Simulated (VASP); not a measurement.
**Lattice of Zr2Ir across functionals and dispersion corrections**

Aim: relax Zr2Ir with several functionals and dispersion schemes, and compare the cells. The levels: LDA, PBEsol, r2SCAN, r2SCAN + rVV10, optB88-vdW, AM05 and SCAN. The start is a computed cell from the Materials Project.

Method: LDA; plane waves and PAW (Zr_sv, Ir), in the first sound run; inputs show where later runs differ, in VASP 6.6.1.

## (1) The starting structure

Before any relaxation, the start is as follows. The structure is tetragonal, space group I4/mcm (No. 140). The conventional cell has a = 6.502 Å, b = 6.502 Å, c = 5.794 Å, α = 90.00°, β = 90.00°, γ = 90.00°. Zr has 4 Ir at 2.81 Å nearest. Nearest to Ir lie 8 Zr at 2.81 Å and 2 Ir at 2.90 Å. Farther neighbours are not listed.

Coordinates:

```
Zr Ir
1.0
    -3.25089    3.25089    2.89684
     3.25089   -3.25089    2.89684
     3.25089    3.25089   -2.89684
Zr Ir
4 2
Direct
  0.67397 0.17397 0.84795
  0.32603 0.82603 0.15205
  0.82603 0.67397 0.50000
  0.17397 0.32603 0.50000
  0.75000 0.75000 0.00000
  0.25000 0.25000 0.00000
```

## (2) Relaxation with LDA

Properties are meant for the cell that this level of theory prefers, so cell and atoms are relaxed first (ISIF = 3) until forces and stress are small; EDIFFG sets the threshold. LDA, the lowest rung, knows the local density alone.

File INCAR:

```
SYSTEM = Zr2Ir
PREC = Accurate
ENCUT = 520
EDIFF = 1E-06
NELM = 100
ISMEAR = -1
SIGMA = 0.05
LREAL = .FALSE.
ALGO = Normal
GGA = CA
NBANDS = 40
LASPH = .TRUE.
LORBIT = 11
LWAVE = .FALSE.
LCHARG = .FALSE.
KPAR = 4
IBRION = 2
NSW = 60
ISIF = 3
EDIFFG = -0.01
```

File POSCAR:

```
Zr2Ir
1.0
   -3.2508875500      3.2508875500      2.8968374800
    3.2508875500     -3.2508875500      2.8968374800
    3.2508875500      3.2508875500     -2.8968374800
Zr Ir
4 2
Direct
    0.6739740600      0.1739740600      0.8479481200
    0.3260259400      0.8260259400      0.1520518800
    0.8260259400      0.6739740600      0.5000000000
    0.1739740600      0.3260259400      0.5000000000
    0.7500000000      0.7500000000      0.0000000000
    0.2500000000      0.2500000000      0.0000000000
```

File KPOINTS:

```
Automatic mesh
0
Gamma
6 6 6
0 0 0
```

Potentials, in the order of the species: Zr_sv and Ir (PBE family, release 64).

Launch:

```bash
> mpirun -np 4 vasp_std
```

Log:

```text
[banner, memory and clock lines left out]
running    4 mpi-ranks, on    1 nodes
 distrk:  each k-point on    1 cores,    4 groups
 distr:  one band on    1 cores,    1 groups

 POSCAR found type information on POSCAR ZrIr
 POSCAR found :  2 types and       6 ions
|                                                                             |
|               ----> ADVICE to this user running VASP <----                  |
|                                                                             |
|     You enforced a specific xc type in the INCAR file but a different       |
|     [... a line on the potential file left out ...]
|     I HOPE YOU KNOW WHAT YOU ARE DOING!                                     |
|                                                                             |

 LDA part: xc-table for (Slater(with rela. corr.)+CA(PZ))
 , standard interpolation
 POSCAR, INCAR and KPOINTS ok, starting setup
 FFT: planning ... GRIDC
 FFT: planning ... GRID_SOFT
 FFT: planning ... GRID
 WAVECAR not read
 entering main loop
       N       E                     dE             d eps       ncg     rms          rms(c)
DAV:   1     0.767355437020E+03    0.76736E+03   -0.33018E+04  2400   0.165E+03
DAV:   2     0.111220281180E+02   -0.75623E+03   -0.73263E+03  2528   0.507E+02
DAV:   3    -0.581263951473E+02   -0.69248E+02   -0.66601E+02  3872   0.127E+02
DAV:   4    -0.650177019424E+02   -0.68913E+01   -0.67836E+01  3688   0.353E+01
DAV:   5    -0.654650888413E+02   -0.44739E+00   -0.44681E+00  3848   0.844E+00    0.292E+01
DAV:   6    -0.625960434524E+02    0.28690E+01   -0.41531E+00  2736   0.124E+01    0.112E+01
DAV:   7    -0.620146185217E+02    0.58142E+00   -0.26773E+00  3752   0.930E+00    0.225E+00
DAV:   8    -0.620162906856E+02   -0.16722E-02   -0.16819E-01  3448   0.190E+00    0.140E+00
DAV:   9    -0.620178764636E+02   -0.15858E-02   -0.98169E-02  3552   0.215E+00    0.531E-01
DAV:  10    -0.620122614286E+02    0.56150E-02   -0.21654E-02  3352   0.925E-01    0.794E-02
DAV:  11    -0.620122516844E+02    0.97441E-05   -0.11434E-03  3736   0.156E-01    0.368E-02
DAV:  12    -0.620122531242E+02   -0.14397E-05   -0.12870E-04  3608   0.533E-02    0.168E-02
DAV:  13    -0.620122516770E+02    0.14472E-05   -0.15428E-05  3264   0.242E-02    0.438E-03
DAV:  14    -0.620122513810E+02    0.29595E-06   -0.83773E-07  1864   0.628E-03
   1 F= -.62012251E+02 E0= -.61984832E+02  d E =-.620123E+02
 curvature:   0.00 expect dE= 0.000E+00 dE for cont linesearch  0.000E+00
 trial: gam= 0.00000 g(F)=  0.191E-04 g(S)=  0.730E+00 ort = 0.000E+00 (trialstep = 0.100E+01)
 search vector abs. value=  0.730E+00
 bond charge predicted
       N       E                     dE             d eps       ncg     rms          rms(c)
DAV:   1    -0.707141761379E+02   -0.87019E+01   -0.31244E+02  2440   0.136E+02    0.443E+01
DAV:   2    -0.634919542108E+02    0.72222E+01   -0.34323E+01  3064   0.450E+01    0.100E+01
DAV:   3    -0.617275876998E+02    0.17644E+01   -0.10323E+01  3592   0.205E+01    0.636E+00
DAV:   4    -0.613996542453E+02    0.32793E+00   -0.30459E+00  3576   0.101E+01    0.536E+00
DAV:   5    -0.615059291902E+02   -0.10627E+00   -0.32408E-01  3920   0.231E+00    0.290E+00
DAV:   6    -0.615887848172E+02   -0.82856E-01   -0.38431E-01  3648   0.222E+00    0.533E-01
DAV:   7    -0.615888316578E+02   -0.46841E-04   -0.25055E-02  3576   0.767E-01    0.296E-01
DAV:   8    -0.615888030139E+02    0.28644E-04   -0.20182E-03  3280   0.304E-01    0.977E-02
DAV:   9    -0.615887516760E+02    0.51338E-04   -0.24397E-04  3560   0.675E-02    0.111E-02
DAV:  10    -0.615887544080E+02   -0.27320E-05   -0.28215E-05  3320   0.299E-02    0.116E-02
DAV:  11    -0.615887534903E+02    0.91773E-06   -0.22733E-06  2216   0.109E-02
   2 F= -.61588753E+02 E0= -.61562538E+02  d E =0.423498E+00
[... from here on, the cycles between the ionic steps are left out ...]
   3 F= -.62139027E+02 E0= -.62112400E+02  d E =-.126776E+00
   4 F= -.62139151E+02 E0= -.62112540E+02  d E =-.126899E+00
   5 F= -.62139118E+02 E0= -.62112520E+02  d E =-.126867E+00
   6 F= -.62153717E+02 E0= -.62125552E+02  d E =-.145987E-01
   7 F= -.62176412E+02 E0= -.62145661E+02  d E =-.372940E-01
   8 F= -.62177160E+02 E0= -.62146429E+02  d E =-.380412E-01
   9 F= -.62178334E+02 E0= -.62147692E+02  d E =-.117406E-02
  10 F= -.62179958E+02 E0= -.62149271E+02  d E =-.279847E-02
  11 F= -.62177681E+02 E0= -.62147597E+02  d E =0.227751E-02
 trial-energy change:    0.002278  1 .order    0.002231   -0.002790    0.007252
 step:   0.3762(harm=  0.3838)  dis= 0.00052  next Energy=   -62.180337 (dE=-0.379E-03)
 bond charge predicted
       N       E                     dE             d eps       ncg     rms          rms(c)
DAV:   1    -0.622001118471E+02   -0.22431E-01   -0.86987E-01  2432   0.709E+00    0.148E+00
DAV:   2    -0.621863549689E+02    0.13757E-01   -0.94355E-02  3528   0.230E+00    0.560E-01
DAV:   3    -0.621815947734E+02    0.47602E-02   -0.29215E-02  3624   0.107E+00    0.300E-01
DAV:   4    -0.621799279196E+02    0.16669E-02   -0.11530E-02  3688   0.625E-01    0.208E-01
DAV:   5    -0.621801636522E+02   -0.23573E-03   -0.73141E-04  3384   0.129E-01    0.102E-01
DAV:   6    -0.621803201981E+02   -0.15655E-03   -0.70563E-04  3696   0.102E-01    0.192E-02
DAV:   7    -0.621803271188E+02   -0.69207E-05   -0.48444E-05  3440   0.334E-02    0.117E-02
DAV:   8    -0.621803286322E+02   -0.15135E-05   -0.62475E-06  2712   0.145E-02    0.391E-03
DAV:   9    -0.621803286114E+02    0.20897E-07   -0.79910E-07  1536   0.665E-03
  12 F= -.62180329E+02 E0= -.62149808E+02  d E =-.370585E-03
 curvature:  -0.26 expect dE=-0.204E-05 dE for cont linesearch -0.287E-08
 trial: gam=-0.00513 g(F)=  0.439E-05 g(S)=  0.351E-05 ort = 0.550E-05 (trialstep = 0.118E+01)
 search vector abs. value=  0.792E-05
 reached required accuracy - stopping structural energy minimisation
```

It took 8.3 min on 4 MPI ranks of Intel Xeon Platinum 8488C (Sapphire Rapids), shared host; peak memory 1.2 GiB; 33 min of CPU time.

The logs omit lines about the potential files and the build; timing stands in the text.

OUTCAR, selected parts (step 2):

```text
ion  position               nearest neighbor table
   1  0.674  0.174  0.848-   6 2.81   5 2.81   5 2.81   6 2.81   2 3.20   2 3.22   2 3.22   3 3.40
                             4 3.40   3 3.40   4 3.40   3 3.68   4 3.68   4 3.68   3 3.68
   2  0.326  0.826  0.152-   5 2.81   6 2.81   6 2.81   5 2.81   1 3.20   1 3.22   1 3.22   4 3.40
                             4 3.40   3 3.40   3 3.40   3 3.68   4 3.68   3 3.68   4 3.68
   3  0.826  0.674  0.500-   6 2.81   5 2.81   5 2.81   6 2.81   4 3.20   4 3.22   4 3.22   1 3.40
                             2 3.40   1 3.40   2 3.40   1 3.68   2 3.68   1 3.68   2 3.68
   4  0.174  0.326  0.500-   5 2.81   6 2.81   6 2.81   5 2.81   3 3.20   3 3.22   3 3.22   2 3.40
                             1 3.40   2 3.40   1 3.40   1 3.68   2 3.68   2 3.68   1 3.68
   5  0.750  0.750  0.000-   2 2.81   4 2.81   1 2.81   2 2.81   3 2.81   3 2.81   1 2.81   4 2.81
                             6 2.90   6 2.90
   6  0.250  0.250  0.000-   3 2.81   2 2.81   1 2.81   2 2.81   4 2.81   4 2.81   3 2.81   1 2.81
                             5 2.90   5 2.90

  LATTYP: Found a body centered tetragonal cell.
 ALAT       =     6.5017751000
 C/A-ratio  =     0.8910912591

 Subroutine GETGRP returns: Found 16 space group operations
 (whereof  8 operations were pure point group operations)

The static configuration has the point symmetry C_4h.
 The point group associated with its full space group is D_4h.

 Found     30 irreducible k-points:

   k-points           NKPTS =     30   k-points in BZ     NKDIM =     30   number of bands    NBANDS=     40

   dimension x,y,z NGX =    40 NGY =   40 NGZ =   40
   dimension x,y,z NGXF=    80 NGYF=   80 NGZF=   80

   ENCUT  =  520.0 eV  38.22 Ry    6.18 a.u.  10.10 10.10 10.10*2*pi/ulx,y,z

   NELECT =      66.0000    total number of electrons

 k-points in reciprocal lattice and weights: Automatic mesh
   0.00000000  0.00000000  0.00000000       0.005
   0.16666667  0.00000000 -0.00000000       0.037
   0.33333333  0.00000000 -0.00000000       0.037
   0.50000000  0.00000000 -0.00000000       0.019
   0.16666667  0.16666667 -0.00000000       0.037
   0.33333333  0.16666667 -0.00000000       0.074
   0.50000000  0.16666667 -0.00000000       0.074
  -0.33333333  0.16666667  0.00000000       0.074
  -0.16666667  0.16666667  0.00000000       0.019
[...]
-0.33333333 -0.33333333  0.33333333       0.009
   0.50000000  0.50000000  0.50000000       0.005

 average (electrostatic) potential at core
       1 -73.5248       2 -73.5248       3 -73.5248       4 -73.5248       5 -48.5956
       6 -48.5956

 E-fermi :   9.3685

 k-point     1 :       0.0000    0.0000    0.0000
  band No.  band energies     occupation
    ...
     27       7.4587      2.00000
     28       8.1348      2.00000
     29       8.6352      2.00000
     30       8.6352      2.00000
     31       9.0085      1.99851
     32       9.8159      0.00026
     33       9.8159      0.00026
     34       9.8332      0.00018
     35       9.8420      0.00015
     36       9.8420      0.00015
    ...

 k-point     2 :       0.1667    0.0000   -0.0000
  band No.  band energies     occupation
    ...
     30       8.7644      1.99999
     31       8.9045      1.99981
     32       8.9550      1.99949
     33       9.1360      1.98106
     34       9.2066      1.92453
     35      10.1505      0.00000
     36      10.2269      0.00000
     37      10.3829      0.00000
     38      10.8583      0.00000
     39      11.1922      0.00000
    ...

 k-point     3 :       0.3333    0.0000   -0.0000
  band No.  band energies     occupation
    ...
     29       7.5435      2.00000
     30       8.3314      2.00000
     31       8.6542      2.00000
     32       9.0652      1.99537
     33       9.1802      1.95480
     34       9.4546      0.30356
     35       9.9560      0.00002
     36      10.4453      0.00000
     37      10.5935      0.00000
     38      10.6910      0.00000
    ...

  Total       -0.0061064     -0.0061064      0.0190337      0.0000000     -0.0000000      0.0000000
  in kB       -0.0846644     -0.0846644      0.2638986      0.0000000     -0.0000000      0.0000000
  external PRESSURE =       0.0315233 kB  Pullay stress =       0.0000000 kB

  energy-cutoff  :      520.00
  volume of cell :      115.56
      direct lattice vectors                 reciprocal lattice vectors
    -3.211536224  3.211536224  2.800994113     0.000000000  0.155688731  0.178508051
     3.211536224 -3.211536224  2.800994113     0.155688731  0.000000000  0.178508051
     3.211536224  3.211536224 -2.800994113     0.155688731  0.155688731  0.000000000

 POSITION                                       TOTAL-FORCE (eV/Angst)
 -----------------------------------------------------------------------------------
      1.07161      4.28315      0.00000         0.003372      0.003372     -0.000000
      2.13993     -1.07161      2.80099        -0.003372     -0.003372      0.000000
      1.07161      2.13993      2.80099         0.003372     -0.003372      0.000000
      2.13993      1.07161      0.00000        -0.003372      0.003372     -0.000000
      0.00000      0.00000      4.20149         0.000000      0.000000     -0.000000
      0.00000      0.00000      1.40050         0.000000      0.000000     -0.000000
 -----------------------------------------------------------------------------------
    total drift:                                0.000000      0.000000     -0.000000

  FREE ENERGIE OF THE ION-ELECTRON SYSTEM (eV)
  ---------------------------------------------------
  free  energy   TOTEN  =       -62.1803286114 eV

  energy  without entropy=      -62.1192864565  energy(sigma->0) =      -62.14980753

 reached required accuracy - stopping structural energy minimisation

 total charge
# of ion       s       p       d       tot
------------------------------------------
    1        2.227   5.977   1.671   9.875
    2        2.227   5.977   1.671   9.875
    3        2.227   5.977   1.671   9.875
    4        2.227   5.977   1.671   9.875
    5        0.820   0.608   7.151   8.579
    6        0.820   0.608   7.151   8.579
--------------------------------------------------
tot         10.549  25.125  20.984  56.659

[... 3 further parts left out ...]
```

The k-mesh is coarse for a metal. The PAW data sets were made with PBE, though LDA sets exist; this is a small mismatch. The run keeps the 16 symmetry operations of its start, so it cannot find a distortion of lower symmetry.

Relaxation path:

```
step  energy less that of the first step (eV)  largest force (eV/Å)  pressure (GPa)  volume (Å³)
   1                                   0.0000                0.0100           -7.18       122.46
   2                                   0.4235                0.9716           18.91       106.96
   3                                  -0.1268                0.2759           -0.20       117.20
   4                                  -0.1269                0.2840            0.00       117.06
   5                                  -0.1269                0.2899            0.16       116.95
   6                                  -0.1415                0.2429            0.16       116.66
   7                                  -0.1642                0.1094            0.15       115.80
   8                                  -0.1649                0.0749            0.18       115.59
   9                                  -0.1661                0.0706           -0.77       115.98
  10                                  -0.1677                0.0068           -0.38       115.82
  11                                  -0.1654                0.0013            1.00       114.87
  12                                  -0.1681                0.0048            0.00       115.56
```

```
conventional cell, symmetrised  before  after  change
                         a (Å)   6.502  6.423  -1.2 %
                         b (Å)   6.502  6.423  -1.2 %
                         c (Å)   5.794  5.602  -3.3 %
              volume (Å³/atom)   20.41  19.26  -5.6 %
```

The atoms that moved most (Å, as changes of fractional coordinates times the final cell):

```
atom      dx      dy     dz  length
 Zr3  -0.046   0.046  0.000   0.065
 Zr4   0.046  -0.046  0.000   0.065
 Zr1  -0.046  -0.046  0.000   0.065
 Zr2   0.046   0.046  0.000   0.065
```

Final coordinates:

```xyz
6
Lattice="-3.2115 3.2115 2.8010 3.2115 -3.2115 2.8010 3.2115 3.2115 -2.8010" Properties=species:S:1:pos:R:3 pbc="T T T"
Zr    1.0716    4.2831    0.0000
Zr    2.1399   -1.0716    2.8010
Zr    1.0716    2.1399    2.8010
Zr    2.1399    1.0716    0.0000
Ir    0.0000    0.0000    4.2015
Ir    0.0000    0.0000    1.4005
```

This step gave:

| Item | Value |
| --- | --- |
| electrons | 66 |
| bands | 40 |
| irreducible k-points | 30 |
| symmetry operations | 16 |
| free energy (TOTEN) | -62.1803 eV |
| energy at zero smearing | -62.1498 eV |
| Fermi energy | 9.368 eV |
| pressure | 0.003152 GPa |
| metallic | yes |
| SCF cycles over all ionic steps | 106 |

It ends with a largest force of 0.005 eV/Å and a pressure of 0.00 GPa. The conventional cell has a = 6.423 and c = 5.602 Å.

(Part 1 of 3 ends here.)

[Lines on the potential files, build, host, timing and source positions are cut from VASP's logs without a mark.]

[Logs are printed without paths, hosts, clocks, repeated set-up lines and the standing remarks that a program may print on its own settings, such as how far it seeks lower states.]

[Hosts, paths, dates, database ids (printed as entryN), source tags and the programs' standing remarks are cut or masked in the printed files.]

[A measured line is paired with the nearest computed mode of its activity, which favours agreement.]

[In band tables of VASP the shares of atoms and orbitals are scaled to a sum of 1 inside the atoms' spheres.]
